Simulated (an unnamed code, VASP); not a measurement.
# ScF3 in two plane-wave programs, part 2 of 2

One calculation is typed for both programs; each brings its own data sets and cutoff. How far apart do they land? The cell is taken from a series of VASP runs on this material, whose earlier steps may have relaxed, scaled or displaced it; both programs get it as it stands.

VASP 6.6.1 and the unnamed code.

So far: Set-up; VASP: relaxation of cell and atoms, HSE06.

**3. The unnamed code: relaxation of cell and atoms, HSE06**

Level of this step: the unnamed code beside VASP: Kohn-Sham DFT, plane waves, HSE06 (unnamed code).

The unnamed code runs on its default PAW (the set named soft_2) files.

The same cell, functional, mesh and smearing now go to the unnamed code, which takes its cutoff from its data sets.

input.yaml

```yaml
crystal:
  lattice:
    - [4.0521798115, 0.0, 0.0]
    - [0.0, 4.0521798115, 0.0]
    - [0.0, 0.0, 4.0521798115]
  atoms:
    - { symbol: Sc, position: [0.0, 0.0, 0.0] }
    - { symbol: F, position: [0.0, 0.0, 0.5] }
    - { symbol: F, position: [0.0, 0.5, 0.0] }
    - { symbol: F, position: [0.5, 0.0, 0.0] }
hamiltonian:
  xc: { exchange: pbe, correlation: pbe, exx: { coeff: 0.25, omega: 0.2 } }
  pseudopotentials: { kind: paw }
kpoints:
  mp_grid: { grid: [4, 4, 4] }
scf:
  occupations: { method: gaussian, width: 0.03 }
relax:
  f_tol: 0.01
  max_steps: 60
  cell: { stress_tol: 0.05 }
output:
  forces: true
  stress: true
  write_density: true
  write_potential: true
  elf: true
  volumetric_format: npy
```

Command:

```console
$ dft run input.yaml --threads 4 --pin off --max-ram 9216MiB --backend cpu --events-out ev --progress --plain --runs-dir out
```

Numbers of over 12 decimals in the logs are rounded to 6 here.

The log of the run:

```text
Engine: dft, x86_64-unknown-linux-gnu
Pseudopotentials: kind: paw
Pseudopotential: Sc, paw, valence charge 11, recommended cutoff 420 eV (normal), Sc.paw
Pseudopotential: F, paw, valence charge 7, recommended cutoff 420 eV (normal), F.paw
Functional definition: unnamed
  parameter a_1 = 0.25
  parameter omega_1 = 0.2/angstrom
  exchange = pbe_x + (-a_1)*pbe_x_sr(omega_1) + a_1*exact_x_sr(omega_1)
  correlation = pbe_c
Crystal: 4 atoms, lattice volume = 66.537 Å³
Basis set: ecut = 420 eV, 1309 PW (Γ), exchange–correlation on 60×60×60 points (8 copies of the dense FFT grid, shifted against one another)
Bands: 20, of which v1, the nominal top of the filled ones, is band 16 counted from 1 (15 counted from 0)
Symmetry: 48 space group operations
Space group: Pm-3m (ITA 221), of the structure as read, at distance tolerance 4.1e-5 Å
k-points: 10 of 64
Non-local potential: Sc, projectors of the file, l = 0: 3, l = 1: 2, l = 2: 3, l = 3: 1
Non-local potential: F, projectors of the file, l = 0: 2, l = 1: 2, l = 2: 1
PAW form: soft (Blöchl's): semilocal exchange-correlation on the pseudo side does not see the compensation charge
PAW frozen core: Sc, regenerated for the run's functional, and the local potential with it (the file was generated under x = pbe(κ = 0.804, μ = 0.219515), c = pbe(β = 0.066725))
PAW frozen core: F, regenerated for the run's functional, and the local potential with it (the file was generated under x = pbe(κ = 0.804, μ = 0.219515), c = pbe(β = 0.066725))
PAW one-centre angular grid: Sc, 590 points (default); XC on 64 Gauss nodes
PAW one-centre angular grid: F, 110 points (default); XC on 64 Gauss nodes
Initial density: superposition of atomic densities (neutral atoms: chi_scale 0, normalization atom), corrected by the library's trained network
Initial wavefunctions: pseudopotential atomic-orbital guess
Functional: x = pbe(κ = 0.804, μ = 0.219515), c = pbe(β = 0.066725), warm-up for x = pbe(κ = 0.804, μ = 0.219515) + 0.25 (exact − pbe) at short range (hse, ω = 0.2 Å⁻¹), c = pbe(β = 0.066725)
SCF iter   1: F=—  HF=-4568.459030 eV  |F-HF|=—  |Δ(HF+E_count)|=         —  Δρ=5.97e-4  dr2=7.45e-5  ethr=1.77e-3  ⟨swp⟩=2.0  Hψ=1217  notcnv=0
preconditioner: auto → none  [insulator: Δε(μ)=6.192 eV  Ē_g=17.047 eV  σ=0.030 eV  W_gap=1.00  n_scr=18 (ndim 8)  ℏωp=24.9 eV  f_vac=0.296  D(μ)=0.00/eV (n_scr^D=0)]
SCF iter   2: F=-4568.459425 eV  HF=-4568.459332 eV  |F-HF|=9.25e-5  |Δ(HF+E_count)|=   3.02e-4  Δρ=2.90e-4  dr2=1.65e-5  ethr=2.33e-7  ⟨swp⟩=4.0  Hψ=561  notcnv=0  defer=1
SCF 1 stopped early in 2 iterations: F = -4568.459425 eV  dr2 = 1.65e-5
  greatest PAW one-centre occupation: 0.998 electrons in one spin orbital (limit 2), on the Sc atom at site 0 (counted from 0), in its partial waves of l = 0
Initial density: handed on by an earlier stage of this run
Initial wavefunctions: those handed on with the density
Functional: x = pbe(κ = 0.804, μ = 0.219515) + 0.25 (exact − pbe) at short range (hse, ω = 0.2 Å⁻¹), c = pbe(β = 0.066725)
Exchange kernel: α = 0.2500, screened, ω = 0.2000 Å⁻¹, Wigner–Seitz truncation, v(0) = 1115.1413 eV·Å³, q-mesh 4×4×4, nearest image of the exchange supercell L = 16.21 Å, pair-density grid 20×20×20, without the augmentation charges, whose exchange is taken in its separable form by FFT convolution over the k-point mesh (sized by the pseudopotential files, 30×30×30 at the most), smooth part of the exact exchange by density-matrix convolution
Frozen-core exchange: fock
SCF iter   1: F=—  HF=-4568.544752 eV  |F-HF|=—  |Δ(HF+E_count)|=         —  Δρ=1.42e-2  dr2=1.81e-1  ethr=5.15e-7  ⟨swp⟩=8.6  Hψ=1016  notcnv=0
preconditioner: auto → none  [insulator: Δε(μ)=9.427 eV  Ē_g=20.734 eV  σ=0.030 eV  W_gap=1.00  n_scr=18 (ndim 8)  ℏωp=24.9 eV  f_vac=0.296  D(μ)=0.00/eV (n_scr^D=0)]
SCF iter   2: F=—  HF=-4568.487660 eV  |F-HF|=—  |Δ(HF+E_count)|=   5.71e-2  Δρ=9.51e-3  dr2=2.29e-2  ethr=5.15e-7  ⟨swp⟩=5.7  Hψ=910  notcnv=0  defer=1
SCF iter   3: F=—  HF=-4568.497831 eV  |F-HF|=—  |Δ(HF+E_count)|=   1.02e-2  Δρ=2.95e-3  dr2=4.22e-3  ethr=5.15e-7  ⟨swp⟩=5.4  Hψ=763  notcnv=0
SCF iter   4: F=—  HF=-4568.496171 eV  |F-HF|=—  |Δ(HF+E_count)|=   1.66e-3  Δρ=1.27e-3  dr2=6.29e-4  ethr=5.15e-7  ⟨swp⟩=4.3  Hψ=620  notcnv=0  defer=1
SCF iter   5: F=—  HF=-4568.497556 eV  |F-HF|=—  |Δ(HF+E_count)|=   1.39e-3  Δρ=1.03e-3  dr2=5.41e-4  ethr=5.15e-7  ⟨swp⟩=4.4  Hψ=604  notcnv=0  defer=1
iter 6 solved again at ethr=5.58e-9 eV; its pass at ethr=5.15e-7 eV (dr2=1.79e-6 eV) is discarded
SCF iter   6: F=-4568.497379 eV  HF=-4568.497381 eV  |F-HF|=1.37e-6  |Δ(HF+E_count)|=   1.76e-4  Δρ=9.29e-5  dr2=1.05e-5  ethr=5.58e-9  ⟨swp⟩=2.5  Hψ=919  notcnv=0
SCF 2 stopped early in 6 iterations: F = -4568.497379 eV  dr2 = 1.05e-5
hybrid outer 1: dexx = +2.067e-2 eV, tail = 4.05e-5 eV
Exchange kernel: α = 0.2500, screened, ω = 0.2000 Å⁻¹, Wigner–Seitz truncation, v(0) = 1115.1413 eV·Å³, q-mesh 4×4×4, nearest image of the exchange supercell L = 16.21 Å, pair-density grid 20×20×20, without the augmentation charges, whose exchange is taken in its separable form by FFT convolution over the k-point mesh (sized by the pseudopotential files, 30×30×30 at the most), smooth part of the exact exchange by density-matrix convolution
Frozen-core exchange: fock
[...]
Frozen-core exchange: fock
SCF iter   1: F=—  HF=-4568.497504 eV  |F-HF|=—  |Δ(HF+E_count)|=         —  Δρ=2.36e-6  dr2=3.08e-9  ethr=3.70e-10  ⟨swp⟩=6.8  Hψ=576  notcnv=0
preconditioner: auto → none  [insulator: Δε(μ)=8.731 eV  Ē_g=20.247 eV  σ=0.030 eV  W_gap=1.00  n_scr=18 (ndim 8)  ℏωp=24.9 eV  f_vac=0.308  D(μ)=0.00/eV (n_scr^D=0)]
SCF iter   2: F=—  HF=-4568.497504 eV  |F-HF|=—  |Δ(HF+E_count)|=  9.43e-10  Δρ=4.41e-7  dr2=1.95e-10  ethr=8.08e-12  ⟨swp⟩=3.9  Hψ=458  notcnv=0
SCF iter   3: F=-4568.497504 eV  HF=-4568.497504 eV  |F-HF|=2.64e-11  |Δ(HF+E_count)|=  9.37e-10  Δρ=2.69e-7  dr2=3.29e-11  ethr=1.00e-12  ⟨swp⟩=4.6  Hψ=433  notcnv=0
SCF 4 converged in 3 iterations: F = -4568.497504 eV  dr2 = 3.29e-11
  Residual-converged pass: ⟨swp⟩=3.1  Hψ=453  notcnv=0  max |occ|·‖R‖ = 1.3e-7 eV (tolerance 1.3e-7 eV)  dr2=3.32e-11  dr2_onsite=4.25e-12  max |Δocc| = 0.0e0
hybrid outer 3: dexx = +1.358e-9 eV, tail = 9.44e-11 eV, Δε = 7.22e-5 eV (about 4.91e-6 eV left of the loop's levels)
relax step   1: F+E_penalty+E_count = -4568.49750355 eV  Δ(F+E_penalty+E_count) = +0.000e0 eV  max|allowed force component| = 6.462e-29 eV/Å  Δτ_max = 0.0000 Å  P = -1.258 GPa  Ω = 66.537 Å³  (17 SCF iters, accepted)
[...]
relax step   2: F+E_penalty+E_count = -4568.50157565 eV  Δ(F+E_penalty+E_count) = -4.072e-3 eV  max|allowed force component| = 3.281e-30 eV/Å  Δτ_max = 0.0000 Å  P = -0.356 GPa  Ω = 65.928 Å³  energy of the carried Pulay correction = +9.917e-4 eV  (15 SCF iters, accepted)
[...]
relax step   3: F+E_penalty+E_count = -4568.50222381 eV  Δ(F+E_penalty+E_count) = -6.482e-4 eV  max|allowed force component| = 3.829e-30 eV/Å  Δτ_max = 0.0000 Å  P = +0.006 GPa  Ω = 65.691 Å³  energy of the carried Pulay correction = +1.380e-3 eV  (12 SCF iters, accepted)
[...]
relax step   4: F+E_penalty+E_count = -4568.50103576 eV  Δ(F+E_penalty+E_count) = +1.188e-3 eV  max|allowed force component| = 1.964e-30 eV/Å  Δτ_max = 0.0000 Å  P = -0.054 GPa  Ω = 65.691 Å³  stress off target by 5.39e-2 GPa  SCF on the basis re-selected at this cell (its energy is not comparable with the rows above)  (9 SCF iters)
[...]
relax step   5: F+E_penalty+E_count = -4568.50109884 eV  Δ(F+E_penalty+E_count) = -6.308e-5 eV  max|allowed force component| = 3.792e-30 eV/Å  Δτ_max = 0.0000 Å  P = +0.001 GPa  Ω = 65.656 Å³  energy of the carried Pulay correction = +5.725e-5 eV  (8 SCF iters, accepted)
[...]
relax step   6: F+E_penalty+E_count = -4568.50109884 eV  Δ(F+E_penalty+E_count) = -2.819e-11 eV  max|allowed force component| = 6.968e-30 eV/Å  Δτ_max = 0.0000 Å  P = -0.001 GPa  Ω = 65.656 Å³  stress off target by 7.79e-4 GPa  SCF on the basis re-selected at this cell (its energy is not comparable with the rows above)  (4 SCF iters)
basis re-selected at this cell: Δ(F+E_penalty+E_count) = -2.819e-11 eV, ΔP = -0.001 GPa vs the last step (what re-selecting the basis moved, of the pressure what is left beyond the Pulay correction that the steps carried, after the strain that the cell walked since its last selection, with what the two solves' SCF thresholds leave and, on support functions, any second-order correction that the steps lacked; it is no  [...]
hybrid SCF converged: 2 outer / 4 inner (+0 warm-up), last move |dexx| = 1.71e-13 eV, tail = 1.13e-12 eV
Stability not checked: this state was not tested for a lower state beside it, because the functional holds exact exchange (a hybrid, or Hartree-Fock), whose exchange loop this test does not read (fock_operator; see scf.lower_state_search)
Free energy (F): -4568.501099 eV
Frozen-core exchange: fock
Harris-Foulkes:  -4568.501099 eV  (|F-HF|=9.09e-13)
Internal energy: -4568.501099 eV  (E = F + TS)
E sigma→0 (E₀):  -4568.501099 eV
Fermi energy:    2.422198 eV
--- Per-component energies (eV) ---
  E_band       = -469.564114
  E_kinetic    = 887.406312
  E_local      = -3385.379581  (includes V_loc(G=0)·N_el)
  E_nonlocal   = 290.589805
  E_hartree    = 1282.194948
  E_xc         = -276.350305
  E_vxc        = -347.678062  (∫ρ·V_xc dr)
  E_exx        = -114.592096  (= α·E_x^exact, valence–valence)
  E_paw        = -1510.302934  (= ΣΔE_a)
  E_vpaw       = -249.714623  (= ΣTr[D̂ρ^β])
  E_aug_tail   = 0.006305  (compensation charges beyond the density's cutoff)
  E_ewald      = -1741.820301
  E_core_change = -0.253251  (= ΣΔE_core)
  E_smearing   = -0.000000  (= −TS)
  E_closure    = -0.000000  (closes the sum)
  Σ components = -4568.501099   (vs F -4568.501099, Δ=0.00e0)
--- Forces (eV/Å), atoms counted from 1 ---
  atom   1  Sc    -0.00000000    -0.00000000     0.00000000
  atom   2  F      0.00000000    -0.00000000     0.00000000
  atom   3  F     -0.00000000     0.00000000     0.00000000
  atom   4  F      0.00000000    -0.00000000     0.00000000
  max |Σ_I F_I| component: 8.74e-30 eV/Å
--- Stress (GPa, compression-positive) ---
       -0.000779       0.000000       0.000000
        0.000000      -0.000779       0.000000
        0.000000       0.000000      -0.000779
  P = ⅓ Tr σ = -0.0008 GPa (-0.008 kbar)
--- Band table (eV; the first three rows and the last of 10) ---
  k-point 0: bands = [... 12 lower, -2.5764, -2.4937, -2.4937, -2.4937, 6.8251, 6.8251]
  k-point 1: bands = [... 12 lower, -2.7985, -2.6347, -2.5180, -2.5180, 6.8470, 7.2711]
  k-point 2: bands = [... 12 lower, -3.1031, -2.6922, -2.5164, -2.5164, 6.8692, 7.7251]
  k-point 9: bands = [... 12 lower, -4.2143, -1.9828, -1.9828, -1.9828, 8.4872, 8.4872]
  guard bands above this table: 2 of the run's 20 bands. The solve was not asked for them (output.publish_guard_bands: true or output.eigenvalues: true publishes all)
--- Relaxed structure (4 steps of the walk, 4 accepted, 2 SCFs on fresh bases) ---
  F+E_penalty+E_count = -4568.50109884 eV   max|allowed force component| = 6.968e-30 eV/Å   (the final SCF, on the basis selected at the relaxed cell)
  cell:  # Å, volume = 65.6561 Å³
    - [4.034209, 0, 0]
    - [0, 4.034209, 0]
    - [0, 0, 4.034209]
  atoms:
    - { symbol: Sc, position: [0, 0, 0] }
    - { symbol: F, position: [0, 0, 0.5] }
    - { symbol: F, position: [0, 0.5, 0] }
    - { symbol: F, position: [0.5, 0, 0] }
```

Elapsed: 18 s, on 4 threads of AMD EPYC 9R45, shared host; peak memory 1.1 GiB; 56 s of CPU time.

**4. Comparison**

Known differences besides the potentials themselves: exact exchange at q = 0 is treated differently, which shows on coarse meshes; VASP keeps PBE cores, the unnamed code makes them for the functional; both relaxations stop at a tolerance, which leaves soft axes loose, and VASP keeps its plane-wave basis; the cutoff is 420 eV in the unnamed code and 520 eV in VASP; the unnamed code adds a Pulay correction to the stress that steers its cell, VASP none; VASP takes a coarser grid for exact exchange (PRECFOCK = Fast). Total energies have different zeros and are not compared.

Compared:

```tsv
quantity	unnamed code	VASP	difference
volume (Å³)	65.66	66.17	-0.78 %
edge a after relaxation, in the typed setting (Å)	4.034	4.045	-0.26 %
```

The walks stopped with 0.00 GPa left in the unnamed code and 0.01 GPa in VASP; each walk ends within a tolerance, so the volume difference is uncertain by about these residues over the bulk modulus, most in soft cells.

**5. What came out**

| Item | Value |
| --- | --- |
| difference in volume (relaxation of cell and atoms, HSE06) | -0.78 % |

**Reading.** The difference in volume is -0.78 % (relaxation of cell and atoms, HSE06), within the 1.2 % picked in this series as the mark of a large difference, as far as the stopping tolerances let one tell. Such differences can come from data sets, numerical settings and the points named under the comparisons, not from the functional's error against experiment.

[Lines on the potential files, build, host, timing and source positions are cut from VASP's logs without a mark.]

[Logs are printed without paths, hosts, clocks, repeated set-up lines and the standing remarks that a program may print on its own settings, such as how far it seeks lower states.]

[Hosts, paths, dates, database ids (printed as entryN), source tags and the programs' standing remarks are cut or masked in the printed files.]
